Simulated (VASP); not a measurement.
GaN, space group P6_3mc: electronic bands.

Level of theory: LDA; plane waves and PAW (Ga_d_GW, N_GW), in VASP 6.6.1. Settings: PAW datasets (Ga_d_GW, N_GW), PAW release LDA 64, 6×6×6 k-mesh, ENCUT 450 eV, ISMEAR 0, SIGMA 0.01 eV.

The database entry behind the starting cell differs from later determinations by our own check (about 0.3 % short, ideal inner coordinate), so it need not match the best structure at ambient conditions.

The highest empty bands on the path are converged less tightly, to about 0.1 eV. Electronic bands along the path, in eV, zero at the valence-band top; v1 is the highest filled band, c1 the lowest empty one:

```
          point     v4     v3     v2     v1    c1    c2    c3    c4
              Γ  -1.06  -0.03   0.00   0.00  2.00  4.20  9.12  9.74
0.45 of the way  -2.56  -1.91  -0.59  -0.43  4.10  5.82  7.46  8.50
              M  -4.29  -2.81  -2.26  -1.01  4.92  5.54  5.96  8.55
0.45 of the way  -4.27  -3.56  -2.39  -1.80  5.56  6.28  6.46  8.42
              K  -5.41  -3.04  -3.04  -2.78  5.02  7.77  7.77  8.31
0.45 of the way  -4.02  -2.73  -1.24  -1.08  5.27  6.75  7.16  7.48
              Γ  -1.06  -0.03   0.00   0.00  2.00  4.20  9.12  9.74
0.45 of the way  -0.94  -0.94  -0.14  -0.14  3.03  4.30  8.78  9.58
              A  -0.54  -0.54  -0.54  -0.54  4.25  4.25  8.37  8.37
0.45 of the way  -2.05  -2.05  -1.22  -1.22  5.25  5.25  7.52  7.52
              L  -1.99  -1.99  -1.91  -1.91  4.33  4.33  7.67  7.67
0.45 of the way  -3.12  -3.12  -1.62  -1.62  5.17  5.17  8.00  8.00
              H  -4.29  -4.29  -1.49  -1.49  6.38  6.38  7.22  7.22
0.45 of the way  -2.35  -2.35  -1.89  -1.89  5.64  5.64  7.67  7.67
              A  -0.54  -0.54  -0.54  -0.54  4.25  4.25  8.37  8.37
      jump to L  -1.99  -1.99  -1.91  -1.91  4.33  4.33  7.67  7.67
0.45 of the way  -3.20  -2.54  -1.67  -1.37  4.17  4.96  7.61  7.68
              M  -4.29  -2.81  -2.26  -1.01  4.92  5.54  5.96  8.55
      jump to K  -5.41  -3.04  -3.04  -2.78  5.02  7.77  7.77  8.31
0.45 of the way  -5.16  -3.21  -2.33  -2.33  5.66  7.25  7.25  8.13
              H  -4.29  -4.29  -1.49  -1.49  6.38  6.38  7.22  7.22
```

Of the projections kept (Ga, N), the largest for each band there; the rest of the weight can lie on other orbitals:

```
point      v4      v3      v2      v1       c1       c2       c3       c4
    Γ  N 0.71  N 0.78  N 0.78  N 0.78   N 0.61  Ga 0.70   N 0.82  Ga 1.00
    M  N 0.53  N 0.65  N 0.63  N 0.72  Ga 0.88  Ga 0.58  Ga 0.51   N 0.65
    K  N 0.54  N 0.60  N 0.60  N 0.62  Ga 0.88   N 0.57   N 0.57   N 0.73
    Γ  N 0.71  N 0.78  N 0.78  N 0.78   N 0.61  Ga 0.70   N 0.82  Ga 1.00
    A  N 0.74  N 0.74  N 0.74  N 0.74   N 0.54   N 0.54  Ga 0.62  Ga 0.62
    L  N 0.67  N 0.67  N 0.68  N 0.68  Ga 0.72  Ga 0.72  Ga 0.76  Ga 0.76
```

The electronic bands as a text plot (rows in eV, shown from -7.2 to 7.2 only):

```
    6.9 |    +     +   + +                     +           +   ++
    6.3 |     ++  +     + ++                  +++           +  ++
    5.7 |   ++++++++    +   +                +   +++++        +
    5.1 |  +  ++++  ++++ +           +++    +             ++++
    4.5 |++  +            +  +  +++++   ++++          ++++ +
    3.9 |   +              +  ++  +                      ++
    3.3 |  +                +   ++
    2.7 | +
    2.1 |+                   +++
    1.5 |
    0.9 |
    0.3 |
   -0.3 |*****             *********                    *
   -0.9 |** ******       **  *********                **   **
   -1.5 |***  *   *     ** ***  *     ***  *******  **   **     *
   -2.1 |  *** *****   *  * *    *   *******      ****   * **  *
   -2.7 |   * **** ***** * **               *     *       *****
   -3.3 |    *    * *** * **      *          *   *        *   **
   -3.9 |   *      *   * **        ***        * *     ***  *    *
   -4.5 |    *******   ***        *   *        *    **      *   *
   -5.1 |     ******* *                *           *         ***
   -5.7 |           *****        *      *        **        ****
   -6.3 |   ********     ***    *        *   ****        ** *  **
   -6.9 |***                ****          ***            ***
         Γ      M    K        Γ   A       L    H       A|L M|K  H
```

Q: What does this show?

The 36 valence electrons fill 18 bands exactly, which allows a gap. On this path the gap is direct, 2.00 eV, with the valence top at Γ and the conduction bottom at Γ.

Run time: 12 s on 8 MPI ranks of AMD EPYC 7R43 (Zen 3), shared host (VASP, SCF and bands, LDA, GaN, 4 atoms, k-mesh 6×6×6, cutoff 450 eV).

[Lines on the potential files, build, host, timing and source positions are cut from VASP's logs without a mark.]

[Logs are printed without paths, hosts, clocks, repeated set-up lines and the standing remarks that a program may print on its own settings, such as how far it seeks lower states.]

[Hosts, paths, dates, database ids (printed as entryN), source tags and the programs' standing remarks are cut or masked in the printed files.]

[Pressures printed for these runs are not shown converged in the cutoff: they can be off by several GPa and have the wrong sign.]

[In band tables of VASP the shares of atoms and orbitals are scaled to a sum of 1 inside the atoms' spheres.]
